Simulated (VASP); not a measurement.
# Lattice of LuNiC2 across functionals and dispersion corrections, part 2 of 4

Which functional gives the lattice of LuNiC2 as experiment finds it, and is a dearer one worth its cost? LASPH is on for some levels and off for others; the table marks which. The start is a computed cell from the Materials Project.

VASP 6.6.1, plane waves and PAW; the level of theory is named at each step.

Still holding for the runs below: The data set Lu_3 holds the 4f electrons frozen in the core, so no f bands or f moments appear.

So far. Step 2 (Relaxation with LDA): It ends with a largest force of 0.008 eV/Å and a pressure of 0.03 GPa. The conventional cell has a = 3.371, b = 4.427 and c = 5.824 Å.

### Step 3. Relaxation with PBEsol

This step: PBEsol, spin-polarised from a ferromagnetic start (one magnetic atom a cell), 4f electrons in the core; plane waves and PAW (Lu_3, Ni, C) (VASP 6.6.1).

PBEsol restores the gradient expansion of exchange and is tuned for the cells of solids.

The input, INCAR:

```
SYSTEM = LuNiC2
PREC = Accurate
ENCUT = 560
EDIFF = 1E-06
NELM = 100
ISMEAR = -1
SIGMA = 0.05
LREAL = .FALSE.
ALGO = Normal
GGA = PS
NBANDS = 21
ISPIN = 2
MAGMOM = 0 1 0 0
LMAXMIX = 4
LORBIT = 11
LWAVE = .FALSE.
LCHARG = .FALSE.
KPAR = 4
IBRION = 2
NSW = 60
ISIF = 3
EDIFFG = -0.01
```

The input, POSCAR:

```
LuNiC2
1.0
    3.4477031900      0.0000000000      0.0000000000
    0.0000000000      2.2283648400      2.9569991500
    0.0000000000     -2.2283648400      2.9569991500
Lu Ni C
1 1 2
Direct
    0.0000000000      0.9982328700      0.9982328700
    0.5000000000      0.3889052300      0.3889052300
    0.5000000000      0.8530720600      0.5447908500
    0.5000000000      0.5447908500      0.8530720600
```

The input, KPOINTS:

```
Automatic mesh
0
Gamma
8 8 8
0 0 0
```

The projector-augmented-wave data sets are Lu_3, Ni and C (PBE family, release 64).

Command:

```bash
> mpirun -np 4 vasp_std
```

The log of the run:

```text
[banner, memory and clock lines left out]
running    4 mpi-ranks, on    1 nodes
 distrk:  each k-point on    1 cores,    4 groups
 distr:  one band on    1 cores,    1 groups

 POSCAR found type information on POSCAR LuNiC
 POSCAR found :  3 types and       4 ions
 [... a notice as in an earlier step ...]

 LDA part: xc-table for (Slater+PW92), standard interpolation
 POSCAR, INCAR and KPOINTS ok, starting setup
 FFT: planning ... GRIDC
 FFT: planning ... GRID_SOFT
 FFT: planning ... GRID
 WAVECAR not read
 entering main loop
       N       E                     dE             d eps       ncg     rms          rms(c)
DAV:   1     0.134773410618E+03    0.13477E+03   -0.12955E+04 13027   0.164E+03
DAV:   2    -0.257350262591E+02   -0.16051E+03   -0.15256E+03 14255   0.537E+02
DAV:   3    -0.375528736520E+02   -0.11818E+02   -0.11577E+02 14819   0.116E+02
DAV:   4    -0.378413809288E+02   -0.28851E+00   -0.28710E+00 13234   0.133E+01
DAV:   5    -0.378475150874E+02   -0.61342E-02   -0.61152E-02 12552   0.186E+00    0.368E+01
DAV:   6    -0.490886122204E+02   -0.11241E+02   -0.29460E+02 14480   0.196E+02    0.476E+01
DAV:   7    -0.328089241042E+02    0.16280E+02   -0.31833E+01 12496   0.107E+02    0.144E+01
DAV:   8    -0.321080282531E+02    0.70090E+00   -0.13643E+01 15440   0.578E+01    0.123E+01
DAV:   9    -0.320003263833E+02    0.10770E+00   -0.37526E+00 14366   0.231E+01    0.389E+00
DAV:  10    -0.319717192907E+02    0.28607E-01   -0.17830E-01 17400   0.497E+00    0.169E+00
DAV:  11    -0.319606094860E+02    0.11110E-01   -0.28143E-02 14742   0.218E+00    0.912E-01
DAV:  12    -0.319581686520E+02    0.24408E-02   -0.77714E-03 16418   0.105E+00    0.373E-01
DAV:  13    -0.319577575522E+02    0.41110E-03   -0.14737E-03 16480   0.452E-01    0.108E-01
DAV:  14    -0.319577265004E+02    0.31052E-04   -0.14233E-04 15506   0.129E-01    0.534E-02
DAV:  15    -0.319577133425E+02    0.13158E-04   -0.52366E-05 14352   0.971E-02    0.182E-02
DAV:  16    -0.319577127515E+02    0.59098E-06   -0.60205E-06  8573   0.256E-02
   1 F= -.31957713E+02 E0= -.31953421E+02  d E =-.319577E+02  mag=    -0.0000
 curvature:   0.00 expect dE= 0.000E+00 dE for cont linesearch  0.000E+00
 trial: gam= 0.00000 g(F)=  0.582E-02 g(S)=  0.288E-01 ort = 0.000E+00 (trialstep = 0.100E+01)
 search vector abs. value=  0.347E-01
 bond charge predicted
       N       E                     dE             d eps       ncg     rms          rms(c)
DAV:   1    -0.323071191866E+02   -0.34941E+00   -0.59535E+00 13252   0.375E+01    0.652E+00
DAV:   2    -0.331435559233E+02   -0.83644E+00   -0.16496E+01 13952   0.538E+01    0.973E+00
DAV:   3    -0.319629514941E+02    0.11806E+01   -0.52201E+00 13324   0.429E+01    0.887E-01
DAV:   4    -0.319683195968E+02   -0.53681E-02   -0.24625E-01 16128   0.432E+00    0.975E-01
DAV:   5    -0.319607173912E+02    0.76022E-02   -0.37893E-02 15048   0.269E+00    0.347E-01
DAV:   6    -0.319605669414E+02    0.15045E-03   -0.17592E-03 16592   0.531E-01    0.222E-01
DAV:   7    -0.319605646165E+02    0.23249E-05   -0.24764E-04 15206   0.125E-01    0.427E-02
DAV:   8    -0.319605531583E+02    0.11458E-04   -0.48861E-05 17224   0.619E-02    0.150E-02
DAV:   9    -0.319605533531E+02   -0.19474E-06   -0.80484E-06 13370   0.216E-02
   2 F= -.31960553E+02 E0= -.31956421E+02  d E =-.284060E-02  mag=    -0.0000
[... from here on, the cycles between the ionic steps are left out ...]
   3 F= -.31967095E+02 E0= -.31962893E+02  d E =-.938195E-02  mag=     0.0000
   4 F= -.31967652E+02 E0= -.31963366E+02  d E =-.557593E-03  mag=     0.0000
   5 F= -.31968086E+02 E0= -.31963835E+02  d E =-.991387E-03  mag=    -0.0000
   6 F= -.31968637E+02 E0= -.31964313E+02  d E =-.550447E-03  mag=    -0.0000
   7 F= -.31968716E+02 E0= -.31964413E+02  d E =-.630178E-03  mag=     0.0000
   8 F= -.31968754E+02 E0= -.31964457E+02  d E =-.376111E-04  mag=     0.0000
   9 F= -.31968754E+02 E0= -.31964458E+02  d E =-.378848E-04  mag=     0.0000
  10 F= -.31968754E+02 E0= -.31964456E+02  d E =0.105524E-06  mag=    -0.0000
  11 F= -.31968757E+02 E0= -.31964460E+02  d E =-.254042E-05  mag=     0.0000
  12 F= -.31968757E+02 E0= -.31964459E+02  d E =-.132095E-07  mag=    -0.0000
  13 F= -.31968757E+02 E0= -.31964460E+02  d E =0.519276E-07  mag=     0.0000
 curvature:  -0.02 expect dE=-0.149E-05 dE for cont linesearch -0.215E-06
 ZBRENT: interpolating
 opt :   0.0087  next Energy=   -31.968757 (dE=-0.918E-07)
 bond charge predicted
       N       E                     dE             d eps       ncg     rms          rms(c)
DAV:   1    -0.319687562567E+02    0.17269E-06   -0.15994E-06  4440   0.274E-02    0.135E-03
DAV:   2    -0.319687563028E+02   -0.46095E-07   -0.60588E-07  4420   0.103E-02
  14 F= -.31968756E+02 E0= -.31964459E+02  d E =0.384090E-06  mag=    -0.0000
 curvature:  -0.01 expect dE=-0.218E-06 dE for cont linesearch -0.827E-07
 trial: gam= 0.00000 g(F)=  0.444E-05 g(S)=  0.133E-04 ort =-0.640E-04 (trialstep = 0.142E-01)
 search vector abs. value=  0.178E-04
 reached required accuracy - stopping structural energy minimisation
```

Run time: 5.7 min. Hardware: 4 MPI ranks of AMD EPYC 7R13 (Zen 3), shared host; peak memory 1.3 GiB.

From OUTCAR (step 3):

```text
The static configuration has the point symmetry C_2v.

 Found    105 irreducible k-points:

   NELECT =      27.0000    total number of electrons

 E-fermi :   6.9798

 spin component 1
 k-point     1 :       0.0000    0.0000    0.0000
  band No.  band energies     occupation
    ...
      9       3.1970      1.00000
     10       4.1697      1.00000
     11       4.5368      1.00000
     12       4.6163      1.00000
     13       5.5943      1.00000
     14       7.2995      0.00167
     15       7.5196      0.00002
     16       9.1355      0.00000
     17      11.1032      0.00000
     18      11.3164      0.00000
    ...

 k-point     2 :       0.1250    0.0000    0.0000
  band No.  band energies     occupation
    ...
      9       3.8513      1.00000
     10       4.1054      1.00000
     11       4.4731      1.00000
     12       4.4746      1.00000
     13       5.6939      1.00000
     14       7.1392      0.03964
     15       7.8923      0.00000
     16       8.6152      0.00000
     17      10.3072      0.00000
     18      11.9531      0.00000
    ...

 k-point     3 :       0.2500    0.0000    0.0000
  band No.  band energies     occupation
    ...
     10       4.2006      1.00000
     11       4.2455      1.00000
     12       4.5758      1.00000
     13       5.9254      1.00000
     14       6.8417      0.94056
     15       7.6501      0.00000
     16       8.7446      0.00000
     17      10.0708      0.00000
     18      12.8860      0.00000
     19      12.9660      0.00000
    ...

 k-point     4 :       0.3750    0.0000    0.0000
  band No.  band energies     occupation
    ...
     10       4.0918      1.00000
     11       4.1112      1.00000
     12       4.9809      1.00000
     13       6.1658      1.00000
     14       6.4102      0.99999
     15       7.1315      0.04591
     16       9.1373      0.00000
     17      10.9865      0.00000
     18      12.6209      0.00000
     19      13.3841      0.00000
    ...

  Total        0.0119486      0.0307796      0.0038874      0.0000000      0.0000000      0.0000000
  in kB        0.4298150      1.1072015      0.1398380      0.0000000      0.0000000      0.0000000
  external PRESSURE =       0.5589515 kB  Pullay stress =       0.0000000 kB

  energy-cutoff  :      560.00
  volume of cell :       44.54
      direct lattice vectors                 reciprocal lattice vectors
     3.405424043  0.000000000  0.000000000     0.293649187  0.000000000  0.000000000
     0.000000000  2.228129523  2.934981751     0.000000000  0.224403471  0.170358811
     0.000000000 -2.228129523  2.934981751     0.000000000 -0.224403471  0.170358811

 POSITION                                       TOTAL-FORCE (eV/Angst)
 -----------------------------------------------------------------------------------
      0.00000      0.00000      5.86027         0.000000      0.000000      0.003036
      1.70271      0.00000      2.27807         0.000000      0.000000      0.000470
      1.70271      0.68913      4.10476         0.000000      0.006182     -0.001753
      1.70271     -0.68913      4.10476         0.000000     -0.006182     -0.001753
 -----------------------------------------------------------------------------------
    total drift:                                0.000000      0.000000      0.000712

  FREE ENERGIE OF THE ION-ELECTRON SYSTEM (eV)
  ---------------------------------------------------
  free  energy   TOTEN  =       -31.9687563028 eV

  energy  without entropy=      -31.9601619547  energy(sigma->0) =      -31.96445913

 total charge
# of ion       s       p       d       tot
------------------------------------------
    1        0.364   6.724   1.186   8.274
    2        0.552   0.796   8.463   9.811
    3        0.861   1.608   0.000   2.469
    4        0.861   1.608   0.000   2.469
--------------------------------------------------
tot          2.638  10.736   9.649  23.023

 magnetization (x)
# of ion       s       p       d       tot
------------------------------------------
    1       -0.000   0.000   0.000  -0.000
    2       -0.000   0.000   0.000   0.000
    3       -0.000  -0.000   0.000  -0.000
    4       -0.000  -0.000   0.000  -0.000
--------------------------------------------------
tot         -0.000   0.000   0.000   0.000

[... 8 parts as in an earlier step ...]

[... 4 further parts left out ...]
```

LASPH is off, so gradient terms of the non-spherical density inside the spheres are left out; for open d or f shells this can shift gaps and moments. The PAW data sets were made with PBE, which is usual practice but a small mismatch for other functionals.

The steps of the relaxation:

```csv
step,energy less that of the first step (eV),largest force (eV/Å),pressure (GPa),volume (Å³)
1,0.0000,0.2219,-3.04,45.44
2,-0.0028,0.4385,2.40,44.03
3,-0.0094,0.1357,-0.22,44.66
4,-0.0099,0.2455,0.82,44.45
5,-0.0104,0.0907,0.47,44.53
6,-0.0109,0.0387,-0.13,44.54
7,-0.0110,0.0396,0.00,44.54
8,-0.0110,0.0113,-0.01,44.54
9,-0.0110,0.0124,-0.01,44.54
10,-0.0110,0.0111,0.03,44.54
11,-0.0110,0.0043,-0.17,44.54
12,-0.0110,0.0059,0.25,44.54
13,-0.0110,0.0041,-0.16,44.54
14,-0.0110,0.0064,0.06,44.54
```

```csv
"conventional cell, symmetrised",before,after,change
a (Å),3.448,3.405,-1.2 %
b (Å),4.457,4.456,-0.0 %
c (Å),5.914,5.870,-0.7 %
volume (Å³/atom),11.36,11.13,-2.0 %
```

The relaxed structure:

```
Lu Ni C
1.0
     3.40542    0.00000    0.00000
     0.00000    2.22813    2.93498
     0.00000   -2.22813    2.93498
Lu Ni C
1 1 2
Cartesian
  0.0000 0.0000 5.8603
  1.7027 0.0000 2.2781
  1.7027 0.6891 4.1048
  1.7027 -0.6891 4.1048
```

This step gave:

```yaml
free_energy_toten: -31.97 eV
energy_at_zero_smearing: -31.96 eV
fermi_energy: 6.980 eV
pressure: 0.05590 GPa
scf_cycles_over_all_ionic_steps: 78
```

It ends at 11.13 Å³/atom, -2.0 % from the start, with 0.06 GPa left. The conventional cell has a = 3.405, b = 4.456 and c = 5.870 Å.

### Step 4. Relaxation with r2SCAN

This step: r2SCAN, spin-polarised from a ferromagnetic start (one magnetic atom a cell), 4f electrons in the core; plane waves and PAW (Lu_3, Ni, C) (VASP 6.6.1).

r2SCAN adds the kinetic-energy density, costs more than a GGA and is run with LASPH.

INCAR, as its differences from that of step 3:

```diff
@@ -9,3 +9,4 @@
 ALGO = Normal
-GGA = PS
+METAGGA = R2SCAN
+LASPH = .TRUE.
 NBANDS = 21
```

POSCAR is that of step 3.

KPOINTS is that of step 3.

Command:

```bash
> mpirun -np 4 vasp_std
```

The log of the run:

```text
[banner, memory and clock lines left out]
running    4 mpi-ranks, on    1 nodes
[...]
[... a notice as in an earlier step ...]

 LDA part: xc-table for (None), standard interpolation
 POSCAR, INCAR and KPOINTS ok, starting setup
[...]
entering main loop
       N       E                     dE             d eps       ncg     rms          rms(c)
DAV:   1     0.963094709085E+02    0.96309E+02   -0.13235E+04 12357   0.171E+03
DAV:   2    -0.681255106534E+02   -0.16443E+03   -0.15662E+03 14105   0.535E+02
DAV:   3    -0.805820205516E+02   -0.12457E+02   -0.12199E+02 14782   0.128E+02
DAV:   4    -0.808899416685E+02   -0.30792E+00   -0.30644E+00 13270   0.141E+01
[...]
DAV:  14    -0.717366185465E+02    0.53245E-04   -0.44412E-04 16958   0.233E-01    0.389E-02
DAV:  15    -0.717366259298E+02   -0.73833E-05   -0.20996E-05 14390   0.453E-02    0.197E-02
DAV:  16    -0.717366262553E+02   -0.32548E-06   -0.39159E-06  8872   0.254E-02
   1 F= -.71736626E+02 E0= -.71732976E+02  d E =-.717366E+02  mag=    -0.0000
[... from here on, the cycles between the ionic steps are left out ...]
   2 F= -.71736523E+02 E0= -.71732870E+02  d E =0.103657E-03  mag=    -0.0000
   3 F= -.71736627E+02 E0= -.71732975E+02  d E =-.452044E-06  mag=     0.0000
   4 F= -.71736636E+02 E0= -.71732985E+02  d E =-.981172E-05  mag=     0.0000
   5 F= -.71736634E+02 E0= -.71732983E+02  d E =-.798586E-05  mag=    -0.0000
   6 F= -.71736648E+02 E0= -.71733002E+02  d E =-.137282E-04  mag=     0.0000
   7 F= -.71736649E+02 E0= -.71733002E+02  d E =-.148715E-04  mag=     0.0000
   8 F= -.71736649E+02 E0= -.71733001E+02  d E =-.146057E-04  mag=    -0.0000
   9 F= -.71736637E+02 E0= -.71732990E+02  d E =0.121240E-04  mag=    -0.0000
  10 F= -.71736642E+02 E0= -.71732995E+02  d E =0.662067E-05  mag=     0.0000
  11 F= -.71736644E+02 E0= -.71732997E+02  d E =0.451603E-05  mag=     0.0000
  12 F= -.71736647E+02 E0= -.71732999E+02  d E =0.231554E-05  mag=     0.0000
  13 F= -.71736647E+02 E0= -.71733000E+02  d E =0.148858E-05  mag=    -0.0000
  14 F= -.71736651E+02 E0= -.71733003E+02  d E =-.340651E-05  mag=     0.0000
 trial-energy change:   -0.000003  1 .order   -0.000003   -0.000004   -0.000002
 step:   0.3577(harm=  0.3577)  dis= 0.00023  next Energy=   -71.736651 (dE=-0.325E-05)
 reached required accuracy - stopping structural energy minimisation
```

Wall time 17 min (4 MPI ranks); peak memory 1.3 GiB.

Parts of OUTCAR (step 4):

```text
  Total        0.0157768      0.0272559     -0.0010675      0.0000000      0.0000000      0.0000000
  in kB        0.5557885      0.9601797     -0.0376048      0.0000000      0.0000000      0.0000000
  external PRESSURE =       0.4927878 kB  Pullay stress =       0.0000000 kB

 POSITION                                       TOTAL-FORCE (eV/Angst)
 -----------------------------------------------------------------------------------
      0.00000      0.00000      5.90556         0.000000      0.000000      0.002294
      1.72420      0.00000      2.29929         0.000000      0.000000      0.000158
      1.72420      0.68650      4.13538         0.000000     -0.002088     -0.001226
      1.72420     -0.68650      4.13538         0.000000      0.002088     -0.001226
 -----------------------------------------------------------------------------------
    total drift:                                0.000000      0.000000     -0.017414

  FREE ENERGIE OF THE ION-ELECTRON SYSTEM (eV)
  ---------------------------------------------------
  free  energy   TOTEN  =       -71.7366507648 eV

  energy  without entropy=      -71.7293556983  energy(sigma->0) =      -71.73300323

 magnetization (x)
# of ion       s       p       d       tot
------------------------------------------
    1        0.000   0.000   0.000   0.000
    2       -0.000  -0.000   0.000  -0.000
    3        0.000   0.000   0.000   0.000
    4        0.000   0.000   0.000   0.000
--------------------------------------------------
tot          0.000   0.000   0.000   0.000

[... 2 parts as in an earlier step ...]

[... 2 further parts left out ...]
[key lines of the parts left out:]
E-fermi :   6.9837
```

Little changed from the start: no atom moved by 0.005 Å and no cell edge by 0.1 %.

It ends at 11.37 Å³/atom, +0.1 % from the start, with 0.05 GPa left. The conventional cell has a = 3.448, b = 4.459 and c = 5.916 Å.

(Part 2 of 4 ends here.)

[Lines on the potential files, build, host, timing and source positions are cut from VASP's logs without a mark.]

[Logs are printed without paths, hosts, clocks, repeated set-up lines and the standing remarks that a program may print on its own settings, such as how far it seeks lower states.]

[Hosts, paths, dates, database ids (printed as entryN), source tags and the programs' standing remarks are cut or masked in the printed files.]

[A measured line is paired with the nearest computed mode of its activity, which favours agreement.]

[In band tables of VASP the shares of atoms and orbitals are scaled to a sum of 1 inside the atoms' spheres.]
